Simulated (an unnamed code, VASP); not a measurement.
## HfRu in two plane-wave programs

Wanted: the spread between two codes on one cell, functional and k mesh.

Calculated with the unnamed code; plane waves, with VASP 6.6.1 beside it; relaxation of cell and atoms at r2SCAN.

### 1. The structure

It takes space group Pm-3m (No. 221, cubic). Conventional cell: a = 3.233 Å, b = 3.233 Å, c = 3.233 Å, α = 90.00°, β = 90.00°, γ = 90.00°. Nearest to Hf lie 8 Ru at 2.80 Å. Nearest to Ru lie 8 Hf at 2.80 Å. Farther neighbours are not listed.

### 2. VASP: relaxation of cell and atoms, r2SCAN

The relaxed volume is the usual yardstick between codes: its relative difference is about their pressure difference at one cell divided by the bulk modulus.

Lines of VASP's logs that name or quote its potential files are left out.

Contents of INCAR:

```
SYSTEM = HfRu
PREC = Accurate
ENCUT = 520
EDIFF = 1E-06
NELM = 100
ISMEAR = -1
SIGMA = 0.05
LREAL = .FALSE.
ALGO = Normal
METAGGA = R2SCAN
LASPH = .TRUE.
NBANDS = 18
LORBIT = 11
LWAVE = .FALSE.
LCHARG = .FALSE.
KPAR = 2
IBRION = 2
NSW = 60
ISIF = 3
EDIFFG = -0.01
```

Contents of POSCAR:

```
HfRu
1.0
    3.2330000000      0.0000000000      0.0000000000
    0.0000000000      3.2330000000      0.0000000000
    0.0000000000      0.0000000000      3.2330000000
Hf Ru
1 1
Direct
    0.0000000000      0.0000000000      0.0000000000
    0.5000000000      0.5000000000      0.5000000000
```

Contents of KPOINTS:

```
Automatic mesh
0
Gamma
7 7 7
0 0 0
```

The projector-augmented-wave data sets are Hf_pv and Ru_pv (PBE family, release 64).

The run is started by

```sh
mpirun -np 2 vasp_std
```

Numbers of over 12 decimals in the logs are rounded to 6 here.

The log of the run:

```text
[banner, memory and clock lines left out]
running    2 mpi-ranks, on    1 nodes
 distrk:  each k-point on    1 cores,    2 groups
 distr:  one band on    1 cores,    1 groups

 POSCAR found type information on POSCAR HfRu
 POSCAR found :  2 types and       2 ions
|                                                                             |
|               ----> ADVICE to this user running VASP <----                  |
|                                                                             |
|     You enforced a specific xc type in the INCAR file but a different       |
|     [... a line on the potential file left out ...]
|     I HOPE YOU KNOW WHAT YOU ARE DOING!                                     |
|                                                                             |

 LDA part: xc-table for (None), standard interpolation
 POSCAR, INCAR and KPOINTS ok, starting setup
 FFT: planning ... GRIDC
 FFT: planning ... GRID_SOFT
 FFT: planning ... GRID
 WAVECAR not read
 entering main loop
       N       E                     dE             d eps       ncg     rms          rms(c)
DAV:   1     0.116493087175E+03    0.11649E+03   -0.14488E+04   720   0.139E+03
DAV:   2    -0.758149555373E+02   -0.19231E+03   -0.18929E+03   832   0.391E+02
DAV:   3    -0.801416888914E+02   -0.43267E+01   -0.42925E+01   822   0.540E+01
DAV:   4    -0.801826548768E+02   -0.40966E-01   -0.40947E-01   926   0.514E+00
DAV:   5    -0.801833147402E+02   -0.65986E-03   -0.65981E-03   838   0.527E-01    0.692E+01
DAV:   6    -0.725932481169E+02    0.75901E+01   -0.65339E+00   738   0.231E+01    0.311E+01
DAV:   7    -0.732385319242E+02   -0.64528E+00   -0.11029E+01   790   0.168E+01    0.294E+01
DAV:   8    -0.723777516993E+02    0.86078E+00   -0.43362E+00   760   0.117E+01    0.671E+00
DAV:   9    -0.723978543459E+02   -0.20103E-01   -0.12185E-01   826   0.247E+00    0.226E+00
DAV:  10    -0.723963570863E+02    0.14973E-02   -0.90353E-03   804   0.837E-01    0.559E-01
DAV:  11    -0.723963498887E+02    0.71977E-05   -0.32583E-04   940   0.155E-01    0.267E-01
DAV:  12    -0.723963745181E+02   -0.24629E-04   -0.20502E-04   762   0.115E-01    0.108E-01
DAV:  13    -0.723963672332E+02    0.72849E-05   -0.10850E-05   840   0.263E-02    0.101E-02
DAV:  14    -0.723963672179E+02    0.15284E-07   -0.44128E-07   430   0.533E-03
   1 F= -.72396367E+02 E0= -.72394936E+02  d E =-.723964E+02
 curvature:   0.00 expect dE= 0.000E+00 dE for cont linesearch  0.000E+00
 trial: gam= 0.00000 g(F)=  0.000E+00 g(S)=  0.429E-02 ort = 0.000E+00 (trialstep = 0.100E+01)
 search vector abs. value=  0.429E-02
 bond charge predicted
       N       E                     dE             d eps       ncg     rms          rms(c)
DAV:   1    -0.725268147394E+02   -0.13045E+00   -0.22528E+00   728   0.146E+01    0.651E+00
DAV:   2    -0.725068793900E+02    0.19935E-01   -0.24690E+00   756   0.918E+00    0.532E+00
DAV:   3    -0.723938276504E+02    0.11305E+00   -0.64276E-01   758   0.432E+00    0.536E-01
DAV:   4    -0.723933095246E+02    0.51813E-03   -0.17193E-02   768   0.102E+00    0.247E-01
DAV:   5    -0.723933108498E+02   -0.13252E-05   -0.10461E-03   834   0.199E-01    0.289E-01
DAV:   6    -0.723933953875E+02   -0.84538E-04   -0.10430E-04   916   0.629E-02    0.902E-02
DAV:   7    -0.723934107466E+02   -0.15359E-04   -0.27186E-05   918   0.291E-02    0.509E-02
DAV:   8    -0.723934090317E+02    0.17148E-05   -0.32603E-06   748   0.974E-03    0.220E-03
DAV:   9    -0.723934085821E+02    0.44962E-06   -0.29573E-07   396   0.371E-03
   2 F= -.72393409E+02 E0= -.72391726E+02  d E =0.295864E-02
 trial-energy change:    0.002959  1 .order    0.002822   -0.004285    0.009928
 step:   0.2896(harm=  0.3015)  dis= 0.00000  next Energy=   -72.396984 (dE=-0.617E-03)
 bond charge predicted
       N       E                     dE             d eps       ncg     rms          rms(c)
DAV:   1    -0.724657725111E+02   -0.72363E-01   -0.11508E+00   728   0.105E+01    0.466E+00
DAV:   2    -0.724642369770E+02    0.15355E-02   -0.13829E+00   756   0.673E+00    0.366E+00
DAV:   3    -0.723965396807E+02    0.67697E-01   -0.41138E-01   754   0.332E+00    0.374E-01
DAV:   4    -0.723969861419E+02   -0.44646E-03   -0.91742E-03   770   0.719E-01    0.192E-01
DAV:   5    -0.723969151359E+02    0.71006E-04   -0.77609E-04   810   0.166E-01    0.123E-01
DAV:   6    -0.723969440423E+02   -0.28906E-04   -0.70072E-05   948   0.505E-02    0.665E-02
DAV:   7    -0.723969559150E+02   -0.11873E-04   -0.15625E-05   840   0.233E-02    0.213E-02
DAV:   8    -0.723969570321E+02   -0.11172E-05   -0.82710E-07   580   0.461E-03    0.869E-03
DAV:   9    -0.723969576385E+02   -0.60633E-06   -0.11229E-07   390   0.270E-03
   3 F= -.72396958E+02 E0= -.72395469E+02  d E =-.590421E-03
 curvature:  -0.15 expect dE=-0.897E-06 dE for cont linesearch -0.897E-06
 trial: gam=-0.03588 g(F)=  0.296E-66 g(S)=  0.595E-05 ort = 0.160E-03 (trialstep = 0.858E+00)
 search vector abs. value=  0.836E-08
 reached required accuracy - stopping structural energy minimisation
```

Parts of OUTCAR (step 2):

```text
ion  position               nearest neighbor table
   1  0.000  0.000  0.000-   2 2.80   2 2.80   2 2.80   2 2.80   2 2.80   2 2.80   2 2.80   2 2.80

  LATTYP: Found a simple cubic cell.
 ALAT       =     3.2330000000

 Subroutine GETGRP returns: Found 48 space group operations
 (whereof 48 operations were pure point group operations)

The static configuration has the point symmetry O_h .

 Found     20 irreducible k-points:

   k-points           NKPTS =     20   k-points in BZ     NKDIM =     20   number of bands    NBANDS=     18

   dimension x,y,z NGX =    24 NGY =   24 NGZ =   24
   dimension x,y,z NGXF=    48 NGYF=   48 NGZF=   48

   ENCUT  =  520.0 eV  38.22 Ry    6.18 a.u.   6.01  6.01  6.01*2*pi/ulx,y,z

   NELECT =      24.0000    total number of electrons

 k-points in reciprocal lattice and weights: Automatic mesh
   0.00000000  0.00000000  0.00000000       0.003
   0.14285714  0.00000000  0.00000000       0.017
   0.28571429  0.00000000  0.00000000       0.017
   0.42857143  0.00000000  0.00000000       0.017
   0.14285714  0.14285714  0.00000000       0.035
   0.28571429  0.14285714  0.00000000       0.070
   0.42857143  0.14285714  0.00000000       0.070
   0.28571429  0.28571429  0.00000000       0.035
   0.42857143  0.28571429  0.00000000       0.070
[...]
0.42857143  0.42857143  0.28571429       0.070
   0.42857143  0.42857143  0.42857143       0.023

 average (electrostatic) potential at core
       1 -39.5249       2 -76.1777

 E-fermi :   8.5620

 k-point     1 :       0.0000    0.0000    0.0000
  band No.  band energies     occupation
    ...
      8       3.4058      2.00000
      9       3.4058      2.00000
     10       6.7744      2.00000
     11       6.7744      2.00000
     12       6.7744      2.00000
     13      10.8925      0.00000
     14      10.8925      0.00000
     15      14.4716      0.00000
     16      14.4716      0.00000
     17      14.4716      0.00000
    ...

 k-point     2 :       0.1429    0.0000    0.0000
  band No.  band energies     occupation
    ...
      8       3.6250      2.00000
      9       3.7288      2.00000
     10       6.7146      2.00000
     11       6.7146      2.00000
     12       6.8906      2.00000
     13      10.3715      0.00000
     14      11.0333      0.00000
     15      13.0102      0.00000
     16      13.0102      0.00000
     17      14.1933      0.00000
    ...

 k-point     3 :       0.2857    0.0000    0.0000
  band No.  band energies     occupation
    ...
      8       4.2408      2.00000
      9       4.4227      2.00000
     10       6.6117      2.00000
     11       6.6117      2.00000
     12       7.1791      2.00000
     13       9.1387      0.00002
     14      10.9355      0.00000
     15      11.2759      0.00000
     16      11.2759      0.00000
     17      13.5588      0.00000
    ...

  Total       -0.0090681     -0.0090681     -0.0090681      0.0000000      0.0000000     -0.0000000
  in kB       -0.4321433     -0.4321433     -0.4321433      0.0000000      0.0000000     -0.0000000
  external PRESSURE =      -0.4321433 kB  Pullay stress =       0.0000000 kB

  energy-cutoff  :      520.00
  volume of cell :       33.62
      direct lattice vectors                 reciprocal lattice vectors
     3.227504565  0.000000000  0.000000000     0.309836897 -0.000000000  0.000000000
     0.000000000  3.227504565  0.000000000     0.000000000  0.309836897  0.000000000
    -0.000000000  0.000000000  3.227504565    -0.000000000  0.000000000  0.309836897

 POSITION                                       TOTAL-FORCE (eV/Angst)
 -----------------------------------------------------------------------------------
      0.00000      0.00000      0.00000         0.000000      0.000000      0.000000
      1.61375      1.61375      1.61375        -0.000000      0.000000      0.000000
 -----------------------------------------------------------------------------------
    total drift:                                0.000000     -0.000000     -0.000000

  FREE ENERGIE OF THE ION-ELECTRON SYSTEM (eV)
  ---------------------------------------------------
  free  energy   TOTEN  =       -72.3969576385 eV

  energy  without entropy=      -72.3939802556  energy(sigma->0) =      -72.39546895

 reached required accuracy - stopping structural energy minimisation

 total charge
# of ion       s       p       d       tot
------------------------------------------
    1        0.415   6.597   1.511   8.523
    2        0.384   6.242   6.102  12.729
--------------------------------------------------
tot          0.800  12.840   7.612  21.252

[... 3 further parts left out ...]
```

CONTCAR:

```
HfRu
   1.00000000000000
     3.2275045650925418    0.0000000000000000    0.0000000000000000
     0.0000000000000000    3.2275045650925418    0.0000000000000000
    -0.0000000000000000    0.0000000000000000    3.2275045650925418
  Hf              Ru
     1     1
Direct
     0.0000000000000000    0.0000000000000000    0.0000000000000000
     0.5000000000000000    0.5000000000000000    0.5000000000000000
```

Harder data sets than Hf_pv exist (the GW ones), and pressures, volumes and forces can shift noticeably with them. The run keeps the 48 symmetry operations of its start, so it cannot find a distortion of lower symmetry.

### 3. The unnamed code: relaxation of cell and atoms, r2SCAN

The unnamed code runs on its default PAW (the set named soft_2) files.

The same cell, functional, mesh and smearing now go to the unnamed code, which takes its cutoff from its data sets.

Contents of input.yaml:

```yaml
crystal:
  lattice:
    - [3.233, 0.0, 0.0]
    - [0.0, 3.233, 0.0]
    - [0.0, 0.0, 3.233]
  atoms:
    - { symbol: Hf, position: [0.0, 0.0, 0.0] }
    - { symbol: Ru, position: [0.5, 0.5, 0.5] }
hamiltonian:
  xc: r2scan
  pseudopotentials: { kind: paw }
kpoints:
  mp_grid: { grid: [7, 7, 7] }
scf:
  occupations: { method: fermi_dirac, width: 0.05 }
relax:
  f_tol: 0.01
  max_steps: 60
  cell: { stress_tol: 0.05 }
output:
  forces: true
  stress: true
```

The run is started by

```sh
dft run input.yaml --threads 4 --pin off --max-ram 9216MiB --backend cpu --events-out ev --progress --plain --runs-dir out
```

The log of the run:

```text
Engine: dft, aarch64-unknown-linux-gnu
Pseudopotentials: kind: paw
Pseudopotential: Hf, paw, valence charge 26, recommended cutoff 500 eV (meta_gga), Hf.paw
Pseudopotential: Ru, paw, valence charge 16, recommended cutoff 500 eV (meta_gga), Ru.paw
Functional definition: r2SCAN
  parameter k0 = 0.174
  parameter k1 = 0.065
  parameter a1 = 4.9479
  exchange = r2scan_x(k0 = k0, k1 = k1, a1 = a1)
  correlation = r2scan_c
Crystal: 2 atoms, lattice volume = 33.792 Å³
Basis set: ecut = 500 eV, 847 PW (Γ), exchange–correlation on 96×96×96 points (64 copies of the dense FFT grid, shifted against one another)
Bands: 26, of which v1, the nominal top of the filled ones, is band 21 counted from 1 (20 counted from 0)
Symmetry: 48 space group operations
Space group: Pm-3m (ITA 221), of the structure as read, at distance tolerance 3.2e-5 Å
k-points: 20 of 343
Non-local potential: Hf, projectors of the file, l = 0: 3, l = 1: 2, l = 2: 2, l = 3: 3
Non-local potential: Ru, projectors of the file, l = 0: 3, l = 1: 2, l = 2: 2, l = 3: 1
PAW form: soft (Blöchl's): semilocal exchange-correlation on the pseudo side does not see the compensation charge
PAW frozen core: Hf, regenerated for the run's functional (the file was generated under x = pbe(κ = 0.804, μ = 0.219515), c = pbe(β = 0.066725))
PAW frozen core: Ru, regenerated for the run's functional (the file was generated under x = pbe(κ = 0.804, μ = 0.219515), c = pbe(β = 0.066725))
PAW one-centre angular grid: Hf, 974 points (default); XC on 160 Gauss nodes
PAW one-centre angular grid: Ru, 590 points (default); XC on 160 Gauss nodes
Initial density: superposition of atomic densities (neutral atoms: chi_scale 0, normalization atom), corrected by the library's trained network
Initial wavefunctions: pseudopotential atomic-orbital guess
Functional: x = r2scan, c = r2scan; τ floored in thin density (d = 2e-4 eV/Å³)
SCF iter   1: F=—  HF=-21625.499548 eV  |F-HF|=—  |Δ(HF+E_count)|=         —  Δρ=1.17e-2  dr2=3.37e-2  dr2_τ=4.60e-2  ethr=1.77e-3  ⟨swp⟩=5.4  Hψ=1924  notcnv=0
preconditioner: auto → Resta (q_TF=auto, 2.829 Å⁻¹)  ε∞=6.3  [insulator: Δε(μ)=0.455 eV  Ē_g=15.701 eV  σ=0.050 eV  W_gap=0.56  n_scr=18 (ndim 8)  ℏωp=36.1 eV  f_vac=0.000  D(μ)=0.42/eV (n_scr^D=0)  ε∞_Penn≈6.3]
SCF iter   2: F=—  HF=-21625.514471 eV  |F-HF|=—  |Δ(HF+E_count)|=   1.49e-2  Δρ=7.29e-3  dr2=3.14e-2  dr2_τ=4.71e-3  ethr=8.02e-5  ⟨swp⟩=2.0  Hψ=1189  notcnv=0  defer=7
SCF iter   3: F=—  HF=-21625.509117 eV  |F-HF|=—  |Δ(HF+E_count)|=   5.35e-3  Δρ=3.73e-3  dr2=2.09e-3  dr2_τ=3.14e-4  ethr=7.48e-5  ⟨swp⟩=2.8  Hψ=840  notcnv=0  defer=7
SCF iter   4: F=—  HF=-21625.509497 eV  |F-HF|=—  |Δ(HF+E_count)|=   3.80e-4  Δρ=1.14e-3  dr2=2.60e-4  dr2_τ=3.70e-5  ethr=4.99e-6  ⟨swp⟩=2.3  Hψ=935  notcnv=0  defer=7
SCF iter   5: F=—  HF=-21625.509518 eV  |F-HF|=—  |Δ(HF+E_count)|=   2.16e-5  Δρ=3.06e-4  dr2=2.94e-5  dr2_τ=2.74e-6  ethr=6.19e-7  ⟨swp⟩=2.0  Hψ=890  notcnv=0  defer=7
SCF iter   6: F=—  HF=-21625.509522 eV  |F-HF|=—  |Δ(HF+E_count)|=   3.93e-6  Δρ=1.50e-4  dr2=1.32e-5  dr2_τ=1.01e-6  ethr=7.01e-8  ⟨swp⟩=2.0  Hψ=632  notcnv=0  defer=7
SCF iter   7: F=—  HF=-21625.509522 eV  |F-HF|=—  |Δ(HF+E_count)|=   5.61e-7  Δρ=6.46e-5  dr2=2.42e-6  dr2_τ=3.10e-8  ethr=3.14e-8  ⟨swp⟩=1.0  Hψ=513  notcnv=0  defer=7
SCF iter   8: F=—  HF=-21625.509522 eV  |F-HF|=—  |Δ(HF+E_count)|=   9.55e-8  Δρ=1.34e-5  dr2=1.10e-7  dr2_τ=1.13e-9  ethr=5.75e-9  ⟨swp⟩=1.3  Hψ=519  notcnv=0  defer=7
SCF iter   9: F=-21625.509522 eV  HF=-21625.509522 eV  |F-HF|=1.07e-9  |Δ(HF+E_count)|=   8.43e-9  Δρ=1.40e-6  dr2=1.22e-9  dr2_τ=4.91e-11  ethr=2.38e-10  ⟨swp⟩=4.0  Hψ=1642  notcnv=0
SCF 1 converged in 9 iterations: F = -21625.509522 eV  dr2 = 1.22e-9
  greatest PAW one-centre occupation: 0.998 electrons in one spin orbital (limit 2), on the Hf atom at site 0 (counted from 0), in its partial waves of l = 3
relax step   1: F+E_penalty+E_count = -21625.50952156 eV  Δ(F+E_penalty+E_count) = +0.000e0 eV  max|allowed force component| = 2.051e-29 eV/Å  Δτ_max = 0.0000 Å  P = -0.136 GPa  Ω = 33.792 Å³  (9 SCF iters, dr2 threshold 1.00e-7 eV, accepted)
[...]
relax step   2: F+E_penalty+E_count = -21625.50950442 eV  Δ(F+E_penalty+E_count) = +1.713e-5 eV  max|allowed force component| = 8.415e-30 eV/Å  Δτ_max = 0.0000 Å  P = +0.336 GPa  Ω = 33.717 Å³  energy of the carried Pulay correction = +2.981e-5 eV  (6 SCF iters, dr2 threshold 4.59e-8 eV, rejected (line search))
[...]
relax step   3: F+E_penalty+E_count = -21625.50953933 eV  Δ(F+E_penalty+E_count) = -1.777e-5 eV  max|allowed force component| = 4.444e-29 eV/Å  Δτ_max = 0.0000 Å  P = -0.000 GPa  Ω = 33.771 Å³  energy of the carried Pulay correction = +8.571e-6 eV  (8 SCF iters, accepted)
[...]
relax step   4: F+E_penalty+E_count = -21625.50952825 eV  Δ(F+E_penalty+E_count) = +1.108e-5 eV  max|allowed force component| = 5.785e-30 eV/Å  Δτ_max = 0.0000 Å  P = -0.001 GPa  Ω = 33.771 Å³  stress off target by 6.17e-4 GPa  SCF on the basis re-selected at this cell (its energy is not comparable with the rows above)  (4 SCF iters)
basis re-selected at this cell: Δ(F+E_penalty+E_count) = +1.108e-5 eV, ΔP = -0.000 GPa vs the last step (what re-selecting the basis moved, of the pressure what is left beyond the Pulay correction that the steps carried, after the strain that the cell walked since its last selection, with what the two solves' SCF thresholds leave and, on support functions, any second-order correction that the steps lacked; it is no m [...]
SCF converged after 4 iterations
Free energy (F): -21625.509528 eV
Harris-Foulkes:  -21625.509528 eV  (|F-HF|=0.00e0)
Internal energy: -21625.506505 eV  (E = F + TS)
E sigma→0 (E₀):  -21625.508016 eV
Entropy (-TS):   -0.003024 eV (-1.512 meV/atom)
Fermi energy:    22.745938 eV
--- Per-component energies (eV) ---
  E_band       = 13.558516
  E_kinetic    = 940.689549
  E_local      = -6084.446337  (includes V_loc(G=0)·N_el)
  E_nonlocal   = -904.333031
  E_hartree    = 2700.545305
  E_xc         = -468.937584
  E_vxc        = -562.105886  (∫ρ·V_xc dr)
  E_paw        = -10432.656769  (= ΣΔE_a)
  E_vpaw       = 1189.275599  (= ΣTr[D̂ρ^β])
  E_aug_tail   = 0.000080  (compensation charges beyond the density's cutoff)
  E_vtau       = 33.387966  (kinetic-family band-sum trace: ∫τ·v_τ [+ j·A + Jᵃ·Aᵃ] dr)
  E_ewald      = -7376.378284
  E_core_change = 0.010566  (= ΣΔE_core)
  E_smearing   = -0.003024  (= −TS)
  E_closure    = -0.000000  (closes the sum)
  Σ components = -21625.509528   (vs F -21625.509528, Δ=0.00e0)
--- Forces (eV/Å), atoms counted from 1 ---
  atom   1  Hf    -0.00000000    -0.00000000    -0.00000000
  atom   2  Ru     0.00000000     0.00000000    -0.00000000
  max |Σ_I F_I| component: 2.23e-29 eV/Å
--- Stress (GPa, compression-positive) ---
       -0.000617       0.000000      -0.000000
        0.000000      -0.000617      -0.000000
       -0.000000      -0.000000      -0.000617
  P = ⅓ Tr σ = -0.0006 GPa (-0.006 kbar)
--- Relaxed structure (3 steps of the walk, 2 accepted, 1 SCFs on fresh bases) ---
  F+E_penalty+E_count = -21625.50952825 eV   max|allowed force component| = 5.785e-30 eV/Å   (the final SCF, on the basis selected at the relaxed cell)
  cell:  # Å, volume = 33.7706 Å³
    - [3.232309, 0.0, 0]
    - [0.0, 3.232309, 0.0]
    - [0, 0.0, 3.232309]
  atoms:
    - { symbol: Hf, position: [0, 0, 0] }
    - { symbol: Ru, position: [0.500000, 0.500000, 0.500000] }
```

The job ended after 2.4 s (4 threads of Arm Neoverse V2, shared host; peak memory 0.4 GiB).

### 4. Side by side

Known differences besides the potentials themselves: VASP keeps PBE cores, the unnamed code makes them for the functional; both relaxations stop at a tolerance, which leaves soft axes loose, and VASP keeps its plane-wave basis; the data sets hold 42 valence electrons in the unnamed code (default PAW (the set named soft_2) files) and 24 in VASP; the cutoff is 500 eV in the unnamed code and 520 eV in VASP; the unnamed code adds a Pulay correction to the stress that steers its cell, VASP none. Total energies have different zeros and are not compared.

The two programs side by side:

| quantity | unnamed code | VASP | difference |
| --- | --- | --- | --- |
| volume (Å³) | 33.77 | 33.62 | +0.45 % |
| edge a after relaxation, in the typed setting (Å) | 3.232 | 3.228 | +0.15 % |

The walks stopped with 0.00 GPa left in the unnamed code and -0.04 GPa in VASP; each walk ends within a tolerance, so the volume difference is uncertain by about these residues over the bulk modulus, most in soft cells.

### 5. Outcome

```yaml
difference_in_volume_relaxation_of_cell_and_atoms_r2scan: 0.45 %
```

What this shows: The difference in volume is 0.45 % (relaxation of cell and atoms, r2SCAN), within the 1.2 % picked in this series as the mark of a large difference, as far as the stopping tolerances let one tell. How closely two codes agree says nothing of how well the functional describes the real material.

[Lines on the potential files, build, host, timing and source positions are cut from VASP's logs without a mark.]

[Logs are printed without paths, hosts, clocks, repeated set-up lines and the standing remarks that a program may print on its own settings, such as how far it seeks lower states.]

[Hosts, paths, dates, database ids (printed as entryN), source tags and the programs' standing remarks are cut or masked in the printed files.]
